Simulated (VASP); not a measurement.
# Rh4C in VASP: relaxation of the atoms with PBEsol

Aim: the relaxation of the atoms of Rh4C with PBEsol.

All numbers are computed with VASP 6.6.1; they aren't measurements. Logs are shortened: lines on timing, memory, paths and dates and some standing lists are left out, and cuts for length are marked.

### Step 1. The cell of the first run

The cell holds a slab with vacuum, 5 atoms: a = 2.673 Å, b = 2.673 Å, c = 25.547 Å, α = 90.00°, β = 90.00°, γ = 120.00°.

### Step 2. Relaxation of the atoms, PBEsol

Input file INCAR:

```
SYSTEM = Rh4C
PREC     = Accurate       ! precision mode
ENCUT    = 520            ! plane-wave cutoff, eV
EDIFF    = 1E-6           ! SCF threshold, eV
ISMEAR   = 0              ! smearing method
SIGMA    = 0.1            ! smearing width, eV
LREAL    = .False.        ! projectors in reciprocal space
LASPH    = .True.         ! aspherical terms in the spheres
NELM     = 100            ! most SCF steps
ALGO     = Normal         ! electronic algorithm
ISIF     = 2              ! what is computed and relaxed
LWAVE    = .False.        ! write WAVECAR
LCHARG   = .False.        ! write CHGCAR
LDIPOL   = .True.       
IDIPOL   = 3            
DIPOL    = 0.5 0.5 0.497
GGA      = PS             ! functional
IBRION   = 2              ! ionic algorithm
NSW      = 90             ! ionic steps
EDIFFG   = -0.03          ! ionic threshold
```

Input file KPOINTS:

```
regular mesh
0
Gamma
  12 12 1
  0 0 0
```

Input file POSCAR:

```
Rh4C
1.0
    2.6728587956      0.0000000000      0.0000000000
   -1.3364293978      2.3147636177      0.0000000000
    0.0000000000      0.0000000000     25.5471402037
Rh C
4 1
Selective dynamics
Direct
    0.6666666667      0.3333333333      0.3327182586  F F F
    0.3333333333      0.6666666667      0.4181438698  F F F
    0.0000000000      0.0000000000      0.5019294570  T T T
    0.6666666667      0.3333333333      0.5860192841  T T T
    0.3333333333      0.6666666667      0.6463000039  T T T
```

Potentials or basis: VASP PAW PBE potentials, release 64 (Rh_pv, C).

Command:

```bash
$ cat potpaw_PBE.64/Rh_pv/POTCAR potpaw_PBE.64/C/POTCAR > POTCAR
$ mpirun -np 1 vasp_std > vasp.out
```

OUTCAR:

```text
SYSTEM = Rh4C
   PREC = Accurate
   ENCUT = 520
   EDIFF = 1E-6
   ISMEAR = 0
   LREAL = .False.
   LASPH = .True.
   NELM = 100
   ISIF = 2
   GGA = PS
   IBRION = 2
   NSW = 90
   EDIFFG = -0.03

 ion  position               nearest neighbor table
   1  0.667  0.333  0.333-   2 2.67   2 2.67   2 2.67
   2  0.333  0.667  0.418-   3 2.64   3 2.64   3 2.64   1 2.67   1 2.67   1 2.67
   3  0.000  0.000  0.502-   2 2.64   2 2.64   2 2.64   4 2.65   4 2.65   4 2.65
   4  0.667  0.333  0.586-   5 2.18   5 2.18   5 2.18   3 2.65   3 2.65   3 2.65
   5  0.333  0.667  0.646-   4 2.18   4 2.18   4 2.18

  LATTYP: Found a hexagonal cell.
 ALAT       =     2.6728587956
 C/A-ratio  =     9.5579834766

  Lattice vectors:

 A1 = (   2.6728587956,   0.0000000000,   0.0000000000)
 A2 = (  -1.3364293978,   2.3147636177,   0.0000000000)
 A3 = (   0.0000000000,   0.0000000000,  25.5471402037)

Analysis of symmetry for initial positions (statically):
=====================================================================
 Subroutine PRICEL returns:
 Original cell was already a primitive cell.

 Routine SETGRP: Setting up the symmetry group for a
 hexagonal supercell.

 Subroutine GETGRP returns: Found  6 space group operations
 (whereof  6 operations were pure point group operations)
 out of a pool of 24 trial point group operations.

The static configuration has the point symmetry C_3v.

Analysis of symmetry for dynamics (positions and initial velocities):
=====================================================================
 Subroutine PRICEL returns:
 Original cell was already a primitive cell.

 Routine SETGRP: Setting up the symmetry group for a
 hexagonal supercell.

 Subroutine GETGRP returns: Found  6 space group operations
 (whereof  6 operations were pure point group operations)
 out of a pool of 24 trial point group operations.

The dynamic configuration has the point symmetry C_3v.

Analysis of constrained symmetry for selective dynamics:
=====================================================================
 Subroutine PRICEL returns:
 Original cell was already a primitive cell.

 Routine SETGRP: Setting up the symmetry group for a
 hexagonal supercell.

 Subroutine GETGRP returns: Found  6 space group operations
 (whereof  6 operations were pure point group operations)
 out of a pool of 24 trial point group operations.

The constrained configuration has the point symmetry C_3v.

 Subroutine INISYM returns: Found  6 space group operations
 (whereof  6 operations are pure point group operations),
 and found     1 'primitive' translations

----------------------------------------------------------------------------------------

                                     Primitive cell

  volume of cell :     158.0611

  direct lattice vectors                    reciprocal lattice vectors
     2.672858796  0.000000000  0.000000000     0.374131249  0.216004777  0.000000000
    -1.336429398  2.314763618  0.000000000     0.000000000  0.432009555  0.000000000
     0.000000000  0.000000000 25.547140204     0.000000000  0.000000000  0.039143325

  length of vectors
     2.672858796  2.672858796 25.547140204     0.432009555  0.432009555  0.039143325

  position of ions in fractional coordinates (direct lattice)
     0.666666667  0.333333333  0.332718259
     0.333333333  0.666666667  0.418143870
     0.000000000  0.000000000  0.501929457
     0.666666667  0.333333333  0.586019284
     0.333333333  0.666666667  0.646300004

  ion indices of the primitive-cell ions
   primitive index   ion index
                 1           1
                 2           2
                 3           3
                 4           4
                 5           5

----------------------------------------------------------------------------------------

 KPOINTS: regular mesh

Automatic generation of k-mesh.
 Grid dimensions read from file:
 generate k-points for:   12   12    1

 Generating k-lattice:

  Cartesian coordinates                     Fractional coordinates (reciprocal lattice)
     0.031177604  0.018000398  0.000000000     0.083333333  0.000000000  0.000000000
     0.000000000  0.036000796  0.000000000     0.000000000  0.083333333  0.000000000
     0.000000000  0.000000000  0.039143325     0.000000000  0.000000000  1.000000000

  Length of vectors
     0.036000796  0.036000796  0.039143325

  Shift w.r.t. Gamma in fractional coordinates (k-lattice)
     0.000000000  0.000000000  0.000000000

 Subroutine IBZKPT returns following result:
 ===========================================

 Found     19 irreducible k-points:

 Following reciprocal coordinates:
            Coordinates               Weight
  0.000000  0.000000  0.000000      1.000000
  0.083333  0.000000  0.000000      6.000000
  0.166667 -0.000000  0.000000      6.000000
  0.250000 -0.000000  0.000000      6.000000
  0.333333 -0.000000  0.000000      6.000000
  0.416667 -0.000000  0.000000      6.000000
[... 11 lines left out ...]
  0.333333  0.250000  0.000000     12.000000
  0.333333  0.333333  0.000000      2.000000
   k-points           NKPTS =     19   k-points in BZ     NKDIM =     19   number of bands    NBANDS=     38
   number of dos      NEDOS =    301   number of ions     NIONS =      5
   total plane-waves  NPLWV =  76800
   dimension x,y,z NGX =    20 NGY =   20 NGZ =  192
   dimension x,y,z NGXF=    40 NGYF=   40 NGZF=  384
   ions per type =               4   1
   NGX,Y,Z   is equivalent  to a cutoff of  12.44, 12.44, 12.49 a.u.
   NGXF,Y,Z  is equivalent  to a cutoff of  24.88, 24.88, 24.99 a.u.
 SYSTEM =  Rh4C
   PREC   = accura    normal or accurate (medium, high low for compatibility)
   ISTART =      0    job   : 0-new  1-cont  2-samecut
   ICHARG =      2    charge: 1-file 2-atom 10-const
   ISPIN  =      1    spin polarized calculation?
   LNONCOLLINEAR =      F non collinear calculations
   LSORBIT =      F    spin-orbit coupling
   LASPH  =      T    aspherical Exc in radial PAW
   ENCUT  =  520.0 eV  38.22 Ry    6.18 a.u.   4.97  4.97 47.50*2*pi/ulx,y,z
   NELM   =    100;   NELMIN=  2; NELMDL= -5     # of ELM steps
   EDIFF  = 0.1E-05   stopping-criterion for ELM
   LREAL  =      F    real-space projection
   EDIFFG = -.3E-01   stopping-criterion for IOM
   NSW    =     90    number of steps for IOM
   IBRION =      2    ionic relax: 0-MD 1-quasi-New 2-CG
   NFREE  =      1    steps in history (QN), initial steepest desc. (CG)
   ISIF   =      2    stress and relaxation
   ISYM   =      2    0-nonsym 1-usesym 2-fastsym
   POTIM  = 0.5000    time-step for ionic-motion
   TEBEG  =    0.0;   TEEND  =   0.0 temperature during run
   PSTRESS=    0.0 pullay stress
   NELECT =      64.0000    total number of electrons
   NUPDOWN=      -1.0000    fix difference up-down
   EMIN   =  10.00;   EMAX   =-10.00  energy-range for DOS
   EFERMI =   0.00;   METHOD = LEGACY
   ISMEAR =     0;   SIGMA  =   0.10  broadening in eV -4-tet -1-fermi 0-gaus
   EFERMI_NEDOS =   21; number of points for ismear=-14 and -15
   IALGO  =     38    algorithm
   IMIX   =      4    mixing-type and parameters
     AMIX     =   0.40;   BMIX     =  1.00
     AMIX_MAG =   1.60;   BMIX_MAG =  1.00
  volume/ion in A,a.u.               =      31.61       213.33
  Fermi-wavevector in a.u.,A,eV,Ry     =   1.211137  2.288717 19.957735  1.466852
  Thomas-Fermi vector in A             =   2.346662
   LORBIT       =      0    0 simple, 1 ext, 2 COOP (PROOUT), +10 PAW based schemes
   GGA     = PS    functional components
   LHFCALC =     F    Hartree Fock is set to
   AEXX    =    0.0000 exact exchange contribution
   IVDW    =     0    specifies the selected vdW correction
   LEPSILON=     F    determine dielectric tensor
   LRPA    =     F    only Hartree local field effects (RPA)
 conjugate gradient relaxation of ions
 non-spin polarized calculation
 Gauss-broadening in eV      SIGMA  =   0.10
  energy-cutoff  :      520.00
  volume of cell :      158.06
 maximum number of plane-waves:      4335
 NGX is ok and might be reduce to    20
   NGX =  9   NGY =  9   NGZ = 95

--------------------------------------- Ionic step        1  -------------------------------------------

 number of electron      64.0000000 magnetization

 Free energy of the ion-electron system (eV)
  ---------------------------------------------------
  ext. energy  EPLUGINS =         0.00000000
  ---------------------------------------------------
  free energy    TOTEN  =       -37.49516367 eV

  energy without entropy =      -37.46329074  energy(sigma->0) =      -37.47922720

------------------------ aborting loop because EDIFF is reached ----------------------------------------

  FORCE on cell =-STRESS in cart. coord.  units (eV):
  Direction    XX          YY          ZZ          XY          YZ          ZX
  --------------------------------------------------------------------------------------
  -------------------------------------------------------------------------------------
  Total       -1.4162572     -1.4162572     -1.2953637     -0.0000000      0.0000000      0.0000000
  in kB      -14.3558114    -14.3558114    -13.1303817     -0.0000000      0.0000000      0.0000000
  external PRESSURE =     -13.9473349 kB  Pullay stress =       0.0000000 kB
[... 20 lines left out ...]
  FREE ENERGIE OF THE ION-ELECTRON SYSTEM (eV)
  ---------------------------------------------------
  free  energy   TOTEN  =       -37.4951636678 eV

  energy  without entropy=      -37.4632907421  energy(sigma->0) =      -37.47922720

 dipolmoment           0.000000      0.000000     -0.000452 electrons x Angstroem

--------------------------------------- Ionic step        2  -------------------------------------------

 number of electron      64.0000004 magnetization

------------------------ aborting loop because EDIFF is reached ----------------------------------------
[... 229 lines left out ...]
--------------------------------------- Ionic step        8  -------------------------------------------

 number of electron      64.0000005 magnetization

 dipolmoment           0.000000      0.000000      0.025538 electrons x Angstroem

 Free energy of the ion-electron system (eV)
  ---------------------------------------------------
  ext. energy  EPLUGINS =         0.00000000
  ---------------------------------------------------
  free energy    TOTEN  =       -38.12932969 eV

  energy without entropy =      -38.09515347  energy(sigma->0) =      -38.11224158

 E-fermi :   1.0955     XC(G=0):  -6.0782

 val. band max:        1.0820250814   @ k =   0.2500   0.1667   0.0000
 cond. band min:       1.1061813456   @ k =   0.4167   0.0833   0.0000
 fundamental gap:      0.0241562642
 Fermi energy:         1.0955471610

 k-point     1 :       0.0000    0.0000    0.0000
  band No.  band energies     occupation
      1     -46.5449      2.00000
      2     -46.1840      2.00000
      3     -46.1840      2.00000
      4     -46.0046      2.00000
      5     -45.4652      2.00000
      6     -45.4652      2.00000
[... 768 lines left out ...]
     37       7.8881      0.00000
     38       8.3511      0.00000

------------------------ aborting loop because EDIFF is reached ----------------------------------------

 vacuum level on the upper side and lower side of the slab       (xc-potential included)         0.241        -0.482

  FORCE on cell =-STRESS in cart. coord.  units (eV):
  Direction    XX          YY          ZZ          XY          YZ          ZX
  --------------------------------------------------------------------------------------
  -------------------------------------------------------------------------------------
  Total        3.6182264      3.6182264     -0.6774981      0.0000000      0.0000000      0.0000000
  in kB       36.6759495     36.6759495     -6.8674221      0.0000000      0.0000000      0.0000000
  external PRESSURE =      22.1614923 kB  Pullay stress =       0.0000000 kB
[... 20 lines left out ...]
  FREE ENERGIE OF THE ION-ELECTRON SYSTEM (eV)
  ---------------------------------------------------
  free  energy   TOTEN  =       -38.1293296938 eV

  energy  without entropy=      -38.0951534656  energy(sigma->0) =      -38.11224158

 reached required accuracy - stopping structural energy minimisation

 vacuum level on the upper side and lower side of the slab         6.882         6.143
```

Run time: 31 min. Hardware: 1 thread of Intel Xeon 8259CL, shared host; peak memory 0.33 GiB.

What came out:

```
Free energy               : -38.1293 eV
Energy gained by relaxing : 126.8 meV/atom
Ionic steps               : 8
Band gap on the k mesh    : zero (bands 32 and 33 overlap by 1.53 eV)
```

Step by step:
```
step  energy change (eV)  largest force on free atoms (eV/Å)  pressure (GPa)
   1              0.0000                              3.6587           -1.39
   2             -0.5956                              0.7537            1.10
   3             -0.6158                              0.6936            2.17
   4             -0.6157                              0.6617            2.05
   5             -0.6326                              0.2085            2.28
   6             -0.6337                              0.0923            2.37
   7             -0.6341                              0.0386            2.22
   8             -0.6342                              0.0139            2.22
```

Final structure:
```yaml
crystal:
  lattice:
    - [2.67286, 0.00000, 0.00000]
    - [-1.33643, 2.31476, 0.00000]
    - [0.00000, 0.00000, 25.54714]
  atoms:
    - { symbol: Rh, position: [0.66667, 0.33333, 0.33272] }
    - { symbol: Rh, position: [0.33333, 0.66667, 0.41814] }
    - { symbol: Rh, position: [0.00000, 0.00000, 0.50099] }
    - { symbol: Rh, position: [0.66667, 0.33333, 0.59451] }
    - { symbol: C, position: [0.33333, 0.66667, 0.64040] }
```

Caveat: the PAW data sets were made with another functional, which shifts forces and pressure a little.

The gap in the log of VASP goes by the Fermi energy; the results here count the filled bands.